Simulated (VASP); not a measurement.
# Gap, carriers and strain in GeI2, part 7 of 11

Aim: the gap of GeI2, the masses at its band edges and their response to strain. The start is a cell from a database of measured crystal structures.

VASP 6.6.1, plane waves and PAW; the level of theory is named at each step.

So far, least gap on mesh and path (eV): step 3 (bands on a dense mesh, PBEsol) 1.80; step 5 (bands with spin-orbit coupling, PBEsol, spin-orbit coupling) 1.66; step 8 (bands on the mesh of the strain series, PBEsol) 1.80; step 10 (bands of the strained cell, strain hydrostatic -0.5 %, PBEsol) 1.78.

The database entry behind the starting cell has ideal inner coordinates that were not refined, so it need not match the best structure at ambient conditions.

## 12. Bands of the strained cell, strain hydrostatic 0.5 %

Level of this step: PBEsol; plane waves and PAW (Ge_d, I) (VASP).

Input file INCAR:

```
SYSTEM = GeI2
PREC = Accurate
ENCUT = 410
EDIFF = 1E-06
NELM = 100
ISMEAR = 0
SIGMA = 0.02
LREAL = .FALSE.
ALGO = Normal
GGA = PS
NBANDS = 27
LORBIT = 11
LWAVE = .FALSE.
LCHARG = .FALSE.
KPAR = 4
ISIF = 2
```

Input file POSCAR:

```
GeI2
1.0
    4.1506500362      0.0000000000      0.0000000000
   -2.0753250181      3.5945683737      0.0000000000
    0.0000000000      0.0000000000      6.8239500000
Ge I
1 2
Direct
    0.0000000000      0.0000000000      0.0000000000
    0.3333333330      0.6666666670      0.2561177047
    0.6666666670      0.3333333330      0.7438822953
```

Input file KPOINTS:

```
Automatic mesh
0
Gamma
8 8 4
0 0 0
```

Input file KPOINTS_OPT:

```
Line mode
16
Line-mode
Reciprocal
  0.00000000   0.00000000   0.00000000 GAMMA
  0.50000000   0.00000000   0.00000000 M

  0.50000000   0.00000000   0.00000000 M
  0.33333333   0.33333333   0.00000000 K

  0.33333333   0.33333333   0.00000000 K
  0.00000000   0.00000000   0.00000000 GAMMA

  0.00000000   0.00000000   0.00000000 GAMMA
  0.00000000   0.00000000   0.50000000 A

  0.00000000   0.00000000   0.50000000 A
  0.50000000   0.00000000   0.50000000 L

  0.50000000   0.00000000   0.50000000 L
  0.33333333   0.33333333   0.50000000 H

  0.33333333   0.33333333   0.50000000 H
  0.00000000   0.00000000   0.50000000 A

  0.50000000   0.00000000   0.50000000 L
  0.50000000   0.00000000   0.00000000 M

  0.33333333   0.33333333   0.00000000 K
  0.33333333   0.33333333   0.50000000 H
```

PAW data sets: Ge_d and I (PBE family, release 64).

Started as:

```sh
$ mpirun -np 4 vasp_std
```

Output:

```text
[... set-up lines as in an earlier step ...]
 entering main loop
       N       E                     dE             d eps       ncg     rms          rms(c)
DAV:   1     0.200732352832E+03    0.20073E+03   -0.10550E+04  2440   0.138E+03
DAV:   2     0.208597677681E+02   -0.17987E+03   -0.16700E+03  2049   0.459E+02
DAV:   3    -0.816695624071E+01   -0.29027E+02   -0.28749E+02  2306   0.965E+01
DAV:   4    -0.943022489102E+01   -0.12633E+01   -0.12622E+01  2310   0.229E+01
[...]
DAV:  10    -0.942924636245E+01   -0.29164E-05   -0.27021E-05  2366   0.260E-02    0.144E-02
DAV:  11    -0.942924908253E+01   -0.27201E-05   -0.31944E-06  2090   0.105E-02    0.364E-03
DAV:  12    -0.942924948435E+01   -0.40182E-06   -0.35856E-07  1651   0.340E-03
   1 F= -.94292495E+01 E0= -.94292495E+01  d E =-.211790E-34
 Start KPOINTS_OPT (optional k-point list driver)
k-point batch [1-35\144]
       N       E                     dE             ncg
DAV:   1    -0.674281697460E+03   -0.21628E+05     2372
DAV:   2    -0.708718093850E+04   -0.64129E+04     2167
DAV:   3    -0.810376145950E+04   -0.10166E+04     2268
DAV:   4    -0.814938532816E+04   -0.45624E+02     2316
[...]
DAV:   8    -0.815079229636E+04   -0.27637E-04     2197
DAV:   9    -0.815079229769E+04   -0.13356E-05     1509
DAV:  10    -0.815079229789E+04   -0.19207E-06     1300
[...]
k-point batch [141-144\144]
       N       E                     dE             ncg
DAV:   1     0.224645933147E+05   -0.33912E+04      274
DAV:   2     0.217430730120E+05   -0.72152E+03      256
DAV:   3     0.216325919752E+05   -0.11048E+03      258
DAV:   4     0.216279861557E+05   -0.46058E+01      256
DAV:   5     0.216278553266E+05   -0.13083E+00      293
DAV:   6     0.216278488680E+05   -0.64586E-02      304
DAV:   7     0.216278486100E+05   -0.25793E-03      298
DAV:   8     0.216278486076E+05   -0.24295E-05      280
DAV:   9     0.216278486075E+05   -0.84077E-07      200
```

The job ended after 42 s (4 MPI ranks of Intel Xeon 6975P-C (Granite Rapids), shared host; peak memory 0.99 GiB; 2.7 min of CPU time).

OUTCAR, selected parts (step 12):

```text
  Total        0.3732481      0.3732481      0.1545238      0.0000000      0.0000000      0.0000000
  in kB        5.8736696      5.8736696      2.4316851      0.0000000      0.0000000      0.0000000
  external PRESSURE =       4.7263414 kB  Pullay stress =       0.0000000 kB

 POSITION                                       TOTAL-FORCE (eV/Angst)
 -----------------------------------------------------------------------------------
      0.00000      0.00000      0.00000         0.000000     -0.000000      0.000000
     -0.00000      2.39638      1.74773        -0.000000      0.000000     -0.000012
      2.07533      1.19819      5.07622         0.000000     -0.000000      0.000012
 -----------------------------------------------------------------------------------
    total drift:                               -0.000000     -0.000000     -0.000000

  FREE ENERGIE OF THE ION-ELECTRON SYSTEM (eV)
  ---------------------------------------------------
  free  energy   TOTEN  =        -9.4292494843 eV

  energy  without entropy=       -9.4292494843  energy(sigma->0) =       -9.42924948

[... 2 parts as in an earlier step ...]

[... 1 further part left out ...]
[key lines of the parts left out:]
E-fermi :   3.7659
```

The run ends at a pressure of 0.47 GPa.

## 13. Strained cell, atoms relaxed, strain along x -0.5 %

Changes to INCAR since step 12:

```diff
@@ -10,3 +10,3 @@
 GGA = PS
-NBANDS = 27
+NBANDS = 20
 LORBIT = 11
@@ -15,2 +15,5 @@
 KPAR = 4
+IBRION = 2
+NSW = 30
 ISIF = 2
+EDIFFG = -0.003
```

Input file POSCAR:

```
GeI2
1.0
    4.1093500358      0.0000000000      0.0000000000
   -2.0546750179      3.5766849490      0.0000000000
    0.0000000000      0.0000000000      6.7900000000
Ge I
1 2
Direct
    0.0000000000      0.0000000000      0.0000000000
    0.3333333330      0.6666666670      0.2583347488
    0.6666666670      0.3333333330      0.7416652512
```

KPOINTS is that of step 12.

Started as:

```sh
$ mpirun -np 4 vasp_std
```

Output:

```text
[... set-up lines as in an earlier step ...]
 entering main loop
       N       E                     dE             d eps       ncg     rms          rms(c)
DAV:   1     0.195040334439E+03    0.19504E+03   -0.11389E+04  3636   0.182E+03
DAV:   2     0.163631674910E+02   -0.17868E+03   -0.17132E+03  3588   0.482E+02
DAV:   3    -0.839911066789E+01   -0.24762E+02   -0.24473E+02  3712   0.117E+02
DAV:   4    -0.941842895236E+01   -0.10193E+01   -0.10183E+01  3644   0.266E+01
[...]
DAV:  10    -0.941882807931E+01    0.92951E-06   -0.38212E-05  3648   0.549E-02    0.138E-02
DAV:  11    -0.941883150529E+01   -0.34260E-05   -0.50094E-06  3568   0.143E-02    0.261E-03
DAV:  12    -0.941883164142E+01   -0.13612E-06   -0.21291E-07  2392   0.414E-03
   1 F= -.94188316E+01 E0= -.94188316E+01  d E =-.941883E+01
[...]
2 F= -.94188890E+01 E0= -.94188890E+01  d E =-.573688E-04
[...]
3 F= -.94189718E+01 E0= -.94189718E+01  d E =-.140148E-03
[...]
4 F= -.94189726E+01 E0= -.94189726E+01  d E =-.140975E-03
[...]
5 F= -.94189748E+01 E0= -.94189748E+01  d E =-.218964E-05
 trial-energy change:   -0.000002  1 .order   -0.000002   -0.000003   -0.000002
 step:   4.8285(harm=  4.8285)  dis= 0.00085  next Energy=    -9.418976 (dE=-0.374E-05)
 reached required accuracy - stopping structural energy minimisation
```

The job ended after 42 s (4 MPI ranks; peak memory 1.1 GiB).

Parts of OUTCAR (step 13):

```text
  Total        0.7274666      0.6095090      0.2920469      0.0000000     -0.0189367      0.0000000
  in kB       11.6788497      9.7851421      4.6885613      0.0000000     -0.3040119      0.0000000
  external PRESSURE =       8.7175177 kB  Pullay stress =       0.0000000 kB

 POSITION                                       TOTAL-FORCE (eV/Angst)
 -----------------------------------------------------------------------------------
      4.10935      0.00000      0.00000         0.000000      0.000000      0.000000
     -0.00000      2.38104      1.75848        -0.000000     -0.002193     -0.001418
      2.05468      1.19564      5.03152         0.000000      0.002193      0.001418
 -----------------------------------------------------------------------------------
    total drift:                               -0.000000      0.000000     -0.000000

  FREE ENERGIE OF THE ION-ELECTRON SYSTEM (eV)
  ---------------------------------------------------
  free  energy   TOTEN  =        -9.4189748063 eV

  energy  without entropy=       -9.4189748063  energy(sigma->0) =       -9.41897481

[... 1 part as in an earlier step ...]

[... 3 further parts left out ...]
[key lines of the parts left out:]
E-fermi :   4.0821
```

The run keeps the 4 symmetry operations of its start, so it cannot find a distortion of lower symmetry.

Step by step:

| step | energy less that of the first step (eV) | largest force (eV/Å) |
| --- | --- | --- |
| 1 | 0.0000 | 0.0260 |
| 2 | -0.0001 | 0.0198 |
| 3 | -0.0001 | 0.0043 |
| 4 | -0.0001 | 0.0040 |
| 5 | -0.0001 | 0.0026 |

Final coordinates:

```cif
data_structure
_symmetry_space_group_name_H-M 'P 1'
_symmetry_Int_Tables_number 1
_cell_length_a 4.1094
_cell_length_b 4.1248
_cell_length_c 6.7900
_cell_angle_alpha 90.000
_cell_angle_beta 90.000
_cell_angle_gamma 119.876
_cell_volume 99.80
loop_
_atom_site_label
_atom_site_type_symbol
_atom_site_fract_x
_atom_site_fract_y
_atom_site_fract_z
_atom_site_occupancy
Ge1 Ge 0.00000 0.00000 0.00000 1
I2 I 0.33286 0.66571 0.25898 1
I3 I 0.66714 0.33429 0.74102 1
```

From the first step to the last the energy fell by 0.000 eV, and the largest move was 0.006 Å (I3 and 1 other atom alike).

## 14. Bands of the strained cell, strain along x -0.5 %

Changes to INCAR since step 13:

```diff
@@ -10,3 +10,3 @@
 GGA = PS
-NBANDS = 20
+NBANDS = 27
 LORBIT = 11
@@ -15,5 +15,2 @@
 KPAR = 4
-IBRION = 2
-NSW = 30
 ISIF = 2
-EDIFFG = -0.003
```

Input file POSCAR:

```
GeI2
1.0
    4.1093500358      0.0000000000      0.0000000000
   -2.0546750179      3.5766849490      0.0000000000
    0.0000000000      0.0000000000      6.7900000000
Ge I
1 2
Direct
    0.0000000000      0.0000000000      0.0000000000
    0.3328562381      0.6657124773      0.2589808873
    0.6671437619      0.3342875227      0.7410191127
```

KPOINTS is that of step 13.

Input file KPOINTS_OPT:

```
Line mode
16
Line-mode
Reciprocal
  0.00000000   0.00000000   0.00000000 GAMMA
 -0.66500417   0.33250208   0.00000000 X

 -0.66500417   0.33250208   0.00000000 X
 -0.50000000   0.00000000   0.00000000 S

 -0.50000000   0.00000000   0.00000000 S
 -0.50000000   0.00000000   0.50000000 R

 -0.50000000   0.00000000   0.50000000 R
 -0.66500417   0.33250208   0.50000000 A

 -0.66500417   0.33250208   0.50000000 A
  0.00000000   0.00000000   0.50000000 Z

  0.00000000   0.00000000   0.50000000 Z
  0.00000000   0.00000000   0.00000000 GAMMA

  0.00000000   0.00000000   0.00000000 GAMMA
  0.00000000  -0.50000000   0.00000000 Y

  0.00000000  -0.50000000   0.00000000 Y
 -0.33499583  -0.33250208   0.00000000 X1

 -0.33499583  -0.33250208   0.00000000 X1
 -0.33499583  -0.33250208   0.50000000 A1

 -0.33499583  -0.33250208   0.50000000 A1
  0.00000000  -0.50000000   0.50000000 T

  0.00000000  -0.50000000   0.50000000 T
  0.00000000  -0.50000000   0.00000000 Y

  0.00000000   0.00000000   0.50000000 Z
  0.00000000  -0.50000000   0.50000000 T
```

Started as:

```sh
$ mpirun -np 4 vasp_std
```

Output:

```text
[... set-up lines as in an earlier step ...]
 entering main loop
       N       E                     dE             d eps       ncg     rms          rms(c)
DAV:   1     0.202435546061E+03    0.20244E+03   -0.10599E+04  5358   0.133E+03
DAV:   2     0.206023886912E+02   -0.18183E+03   -0.16920E+03  4747   0.459E+02
DAV:   3    -0.814940227587E+01   -0.28752E+02   -0.28451E+02  5134   0.961E+01
DAV:   4    -0.941596715185E+01   -0.12666E+01   -0.12656E+01  5079   0.228E+01
[...]
DAV:  10    -0.941897190249E+01   -0.10437E-05   -0.27986E-05  5206   0.294E-02    0.142E-02
DAV:  11    -0.941897447044E+01   -0.25680E-05   -0.29613E-06  4699   0.974E-03    0.384E-03
DAV:  12    -0.941897486087E+01   -0.39042E-06   -0.35343E-07  3661   0.321E-03
   1 F= -.94189749E+01 E0= -.94189749E+01  d E =-.127395E-22
 Start KPOINTS_OPT (optional k-point list driver)
k-point batch [1-78\192]
       N       E                     dE             ncg
DAV:   1    -0.130661361052E+04   -0.53097E+05     5396
DAV:   2    -0.154799896441E+05   -0.14173E+05     4696
DAV:   3    -0.177090670138E+05   -0.22291E+04     5148
DAV:   4    -0.178072777695E+05   -0.98211E+02     5217
[...]
DAV:   8    -0.178102723146E+05   -0.55938E-04     4860
DAV:   9    -0.178102723170E+05   -0.24097E-05     3829
DAV:  10    -0.178102723175E+05   -0.42977E-06     3146
[...]
k-point batch [157-192\192]
       N       E                     dE             ncg
DAV:   1     0.330993461334E+05   -0.23411E+05     2509
DAV:   2     0.266038872574E+05   -0.64955E+04     2189
DAV:   3     0.255988146433E+05   -0.10051E+04     2392
DAV:   4     0.255562603798E+05   -0.42554E+02     2405
[...]
DAV:   8     0.255549639478E+05   -0.24469E-04     2239
DAV:   9     0.255549639467E+05   -0.10846E-05     1780
DAV:  10     0.255549639465E+05   -0.22969E-06     1457
```

Elapsed: 63 s, on 4 MPI ranks; peak memory 1.3 GiB.

Parts of OUTCAR (step 14):

```text
  Total        0.7309383      0.6142952      0.2956546      0.0000000     -0.0180848      0.0000000
  in kB       11.7345844      9.8619794      4.7464796      0.0000000     -0.2903352      0.0000000
  external PRESSURE =       8.7810145 kB  Pullay stress =       0.0000000 kB

 POSITION                                       TOTAL-FORCE (eV/Angst)
 -----------------------------------------------------------------------------------
      0.00000      0.00000      0.00000        -0.000000      0.000000      0.000000
     -0.00000      2.38104      1.75848         0.000000     -0.002326     -0.001403
      2.05468      1.19564      5.03152         0.000000      0.002326      0.001403
 -----------------------------------------------------------------------------------
    total drift:                                0.000000      0.000000     -0.000000

  FREE ENERGIE OF THE ION-ELECTRON SYSTEM (eV)
  ---------------------------------------------------
  free  energy   TOTEN  =        -9.4189748609 eV

  energy  without entropy=       -9.4189748609  energy(sigma->0) =       -9.41897486

[... 1 part as in an earlier step ...]

[... 2 further parts left out ...]
[key lines of the parts left out:]
E-fermi :   4.0293
```

The electronic bands at the labelled points (eV, zero at the valence-band top; v1 is the highest filled band, c1 the lowest empty one):

| point | v4 | v3 | v2 | v1 | c1 | c2 | c3 | c4 |
| --- | --- | --- | --- | --- | --- | --- | --- | --- |
| Γ | -1.34 | -1.33 | -1.25 | -1.23 | 2.10 | 2.55 | 2.57 | 6.27 |
| 0.53 of the way | -2.18 | -2.10 | -1.34 | -0.47 | 2.90 | 3.06 | 3.34 | 5.72 |
| X | -3.57 | -2.51 | -2.50 | -1.14 | 3.92 | 3.93 | 4.22 | 6.30 |
| 0.47 of the way | -3.38 | -2.38 | -2.17 | -0.86 | 3.27 | 3.37 | 4.20 | 5.08 |
| S | -2.85 | -2.51 | -1.28 | -0.81 | 2.23 | 2.98 | 4.19 | 4.25 |
| 0.47 of the way | -2.78 | -2.06 | -1.45 | -1.23 | 2.55 | 3.23 | 3.42 | 4.49 |
| R | -2.66 | -2.00 | -1.67 | -1.41 | 2.56 | 2.98 | 3.54 | 4.70 |
| 0.53 of the way | -3.28 | -1.61 | -1.54 | -0.71 | 2.66 | 2.89 | 3.39 | 5.56 |
| A | -3.91 | -1.47 | -1.47 | -0.34 | 2.62 | 2.63 | 3.36 | 7.00 |
| 0.53 of the way | -2.63 | -1.82 | -1.75 | -0.26 | 2.51 | 3.53 | 3.55 | 5.48 |
| Z | -1.45 | -1.08 | -1.06 | -0.01 | 1.79 | 2.35 | 2.37 | 5.90 |
| 0.47 of the way | -1.41 | -1.14 | -1.12 | -0.36 | 1.94 | 2.44 | 2.46 | 6.15 |
| Γ | -1.34 | -1.33 | -1.25 | -1.23 | 2.10 | 2.55 | 2.57 | 6.27 |
| 0.47 of the way | -2.25 | -1.32 | -1.05 | -0.35 | 2.28 | 2.90 | 3.24 | 5.26 |
| Y | -2.82 | -2.50 | -1.25 | -0.78 | 2.27 | 3.01 | 4.20 | 4.25 |
| 0.47 of the way | -3.33 | -2.39 | -2.02 | -0.80 | 3.20 | 3.22 | 4.21 | 4.93 |
| X1 | -3.57 | -2.51 | -2.50 | -1.14 | 3.92 | 3.93 | 4.22 | 6.30 |
| 0.47 of the way | -3.74 | -2.02 | -2.01 | -0.79 | 3.32 | 3.32 | 3.84 | 6.54 |
| A1 | -3.91 | -1.47 | -1.47 | -0.34 | 2.62 | 2.63 | 3.36 | 7.00 |
| 0.53 of the way | -3.17 | -1.62 | -1.56 | -0.80 | 2.65 | 2.99 | 3.39 | 5.38 |
| T | -2.62 | -2.00 | -1.64 | -1.41 | 2.57 | 3.02 | 3.56 | 4.70 |
| 0.47 of the way | -2.72 | -1.96 | -1.46 | -1.31 | 2.67 | 3.26 | 3.31 | 4.55 |
| Y | -2.82 | -2.50 | -1.25 | -0.78 | 2.27 | 3.01 | 4.20 | 4.25 |
| jump to Z | -1.45 | -1.08 | -1.06 | -0.01 | 1.79 | 2.35 | 2.37 | 5.90 |
| 0.47 of the way | -2.20 | -2.09 | -1.31 | -0.55 | 2.80 | 3.08 | 3.57 | 5.35 |
| T | -2.62 | -2.00 | -1.64 | -1.41 | 2.57 | 3.02 | 3.56 | 4.70 |

Of the projections kept (Ge, I), the largest for each band there; the rest of the weight can lie on other orbitals:

| point | v4 | v3 | v2 | v1 | c1 | c2 | c3 | c4 |
| --- | --- | --- | --- | --- | --- | --- | --- | --- |
| Γ | I 0.85 | I 0.83 | I 0.97 | I 0.97 | Ge 0.55 | Ge 0.68 | Ge 0.68 | I 0.61 |
| X | I 0.74 | I 0.96 | I 0.96 | I 0.72 | Ge 0.50 | I 0.51 | Ge 0.55 | I 0.87 |
| S | I 0.78 | I 0.87 | I 0.97 | I 0.79 | Ge 0.62 | Ge 0.61 | I 0.77 | I 0.52 |
| R | I 0.76 | I 0.86 | I 0.98 | I 0.79 | Ge 0.60 | I 0.55 | Ge 0.56 | I 0.67 |
| A | I 0.77 | I 0.97 | I 0.97 | I 0.74 | Ge 0.57 | Ge 0.58 | Ge 0.66 | I 0.95 |
| Z | I 0.85 | I 0.97 | I 0.97 | I 0.70 | Ge 0.67 | Ge 0.71 | Ge 0.71 | I 0.81 |

Between step 8 and this run (strain along x -0.5 %) the value for the least gap on mesh and path moves from 1.80 eV to 1.79 eV.

## 15. Strained cell, atoms relaxed, strain along x 0.5 %

Changes to INCAR since step 14:

```diff
@@ -10,3 +10,3 @@
 GGA = PS
-NBANDS = 27
+NBANDS = 20
 LORBIT = 11
@@ -15,2 +15,5 @@
 KPAR = 4
+IBRION = 2
+NSW = 30
 ISIF = 2
+EDIFFG = -0.003
```

Input file POSCAR:

```
GeI2
1.0
    4.1506500362      0.0000000000      0.0000000000
   -2.0753250181      3.5766849490      0.0000000000
    0.0000000000      0.0000000000      6.7900000000
Ge I
1 2
Direct
    0.0000000000      0.0000000000      0.0000000000
    0.3333333330      0.6666666670      0.2583347488
    0.6666666670      0.3333333330      0.7416652512
```

KPOINTS is that of step 14.

Started as:

```sh
$ mpirun -np 4 vasp_std
```

Output:

```text
[... set-up lines as in an earlier step ...]
 entering main loop
       N       E                     dE             d eps       ncg     rms          rms(c)
DAV:   1     0.193857460489E+03    0.19386E+03   -0.11313E+04  3648   0.180E+03
DAV:   2     0.166457239674E+02   -0.17721E+03   -0.16972E+03  3548   0.489E+02
DAV:   3    -0.840198650748E+01   -0.25048E+02   -0.24758E+02  3804   0.117E+02
DAV:   4    -0.942789567083E+01   -0.10259E+01   -0.10250E+01  3652   0.268E+01
[...]
DAV:  10    -0.942523901384E+01   -0.23443E-06   -0.34938E-05  3704   0.516E-02    0.142E-02
DAV:  11    -0.942524252034E+01   -0.35065E-05   -0.49099E-06  3548   0.140E-02    0.342E-03
DAV:  12    -0.942524267417E+01   -0.15383E-06   -0.23602E-07  2416   0.405E-03
   1 F= -.94252427E+01 E0= -.94252427E+01  d E =-.942524E+01
[...]
2 F= -.94252958E+01 E0= -.94252958E+01  d E =-.530824E-04
[...]
3 F= -.94253783E+01 E0= -.94253783E+01  d E =-.135610E-03
[...]
4 F= -.94253810E+01 E0= -.94253810E+01  d E =-.138351E-03
[...]
5 F= -.94253831E+01 E0= -.94253831E+01  d E =-.202787E-05
 trial-energy change:   -0.000002  1 .order   -0.000002   -0.000002   -0.000001
 step:   4.8161(harm=  4.8161)  dis= 0.00078  next Energy=    -9.425384 (dE=-0.322E-05)
 reached required accuracy - stopping structural energy minimisation
```

Elapsed: 35 s, on 4 MPI ranks; peak memory 1 GiB.

From OUTCAR (step 15):

```text
  Total        0.4298242      0.5434618      0.2441467      0.0000000      0.0174086      0.0000000
  in kB        6.8317951      8.6379973      3.8805638      0.0000000      0.2766994      0.0000000
  external PRESSURE =       6.4501187 kB  Pullay stress =       0.0000000 kB

 POSITION                                       TOTAL-FORCE (eV/Angst)
 -----------------------------------------------------------------------------------
      2.07533      3.57668      0.00000         0.000000      0.000000      0.000000
     -0.00000      2.38793      1.74974        -0.000000      0.001974      0.001336
      2.07533      1.18876      5.04026         0.000000     -0.001974     -0.001336
 -----------------------------------------------------------------------------------
    total drift:                               -0.000000      0.000000      0.000000

  FREE ENERGIE OF THE ION-ELECTRON SYSTEM (eV)
  ---------------------------------------------------
  free  energy   TOTEN  =        -9.4253830530 eV

  energy  without entropy=       -9.4253830530  energy(sigma->0) =       -9.42538305

[... 2 parts as in an earlier step ...]

[... 2 further parts left out ...]
[key lines of the parts left out:]
E-fermi :   3.8786
```

The steps of the relaxation:

| step | energy less that of the first step (eV) | largest force (eV/Å) |
| --- | --- | --- |
| 1 | 0.0000 | 0.0248 |
| 2 | -0.0001 | 0.0194 |
| 3 | -0.0001 | 0.0046 |
| 4 | -0.0001 | 0.0037 |
| 5 | -0.0001 | 0.0024 |

The relaxed structure:

```
Ge I
1.0
     4.15065    0.00000    0.00000
    -2.07533    3.57668    0.00000
     0.00000    0.00000    6.79000
Ge I
1 2
Direct
  0.00000 0.00000 0.00000
  0.33382 0.66764 0.25769
  0.66618 0.33236 0.74231
```

From the first step to the last the energy fell by 0.000 eV, and the largest move was 0.006 Å (I2 and 1 other atom alike).

(Continued in part 8 of 11.)

[Lines on the potential files, build, host, timing and source positions are cut from VASP's logs without a mark.]

[Logs are printed without paths, hosts, clocks, repeated set-up lines and the standing remarks that a program may print on its own settings, such as how far it seeks lower states.]

[Hosts, paths, dates, database ids (printed as entryN), source tags and the programs' standing remarks are cut or masked in the printed files.]

[In band tables of VASP the shares of atoms and orbitals are scaled to a sum of 1 inside the atoms' spheres.]
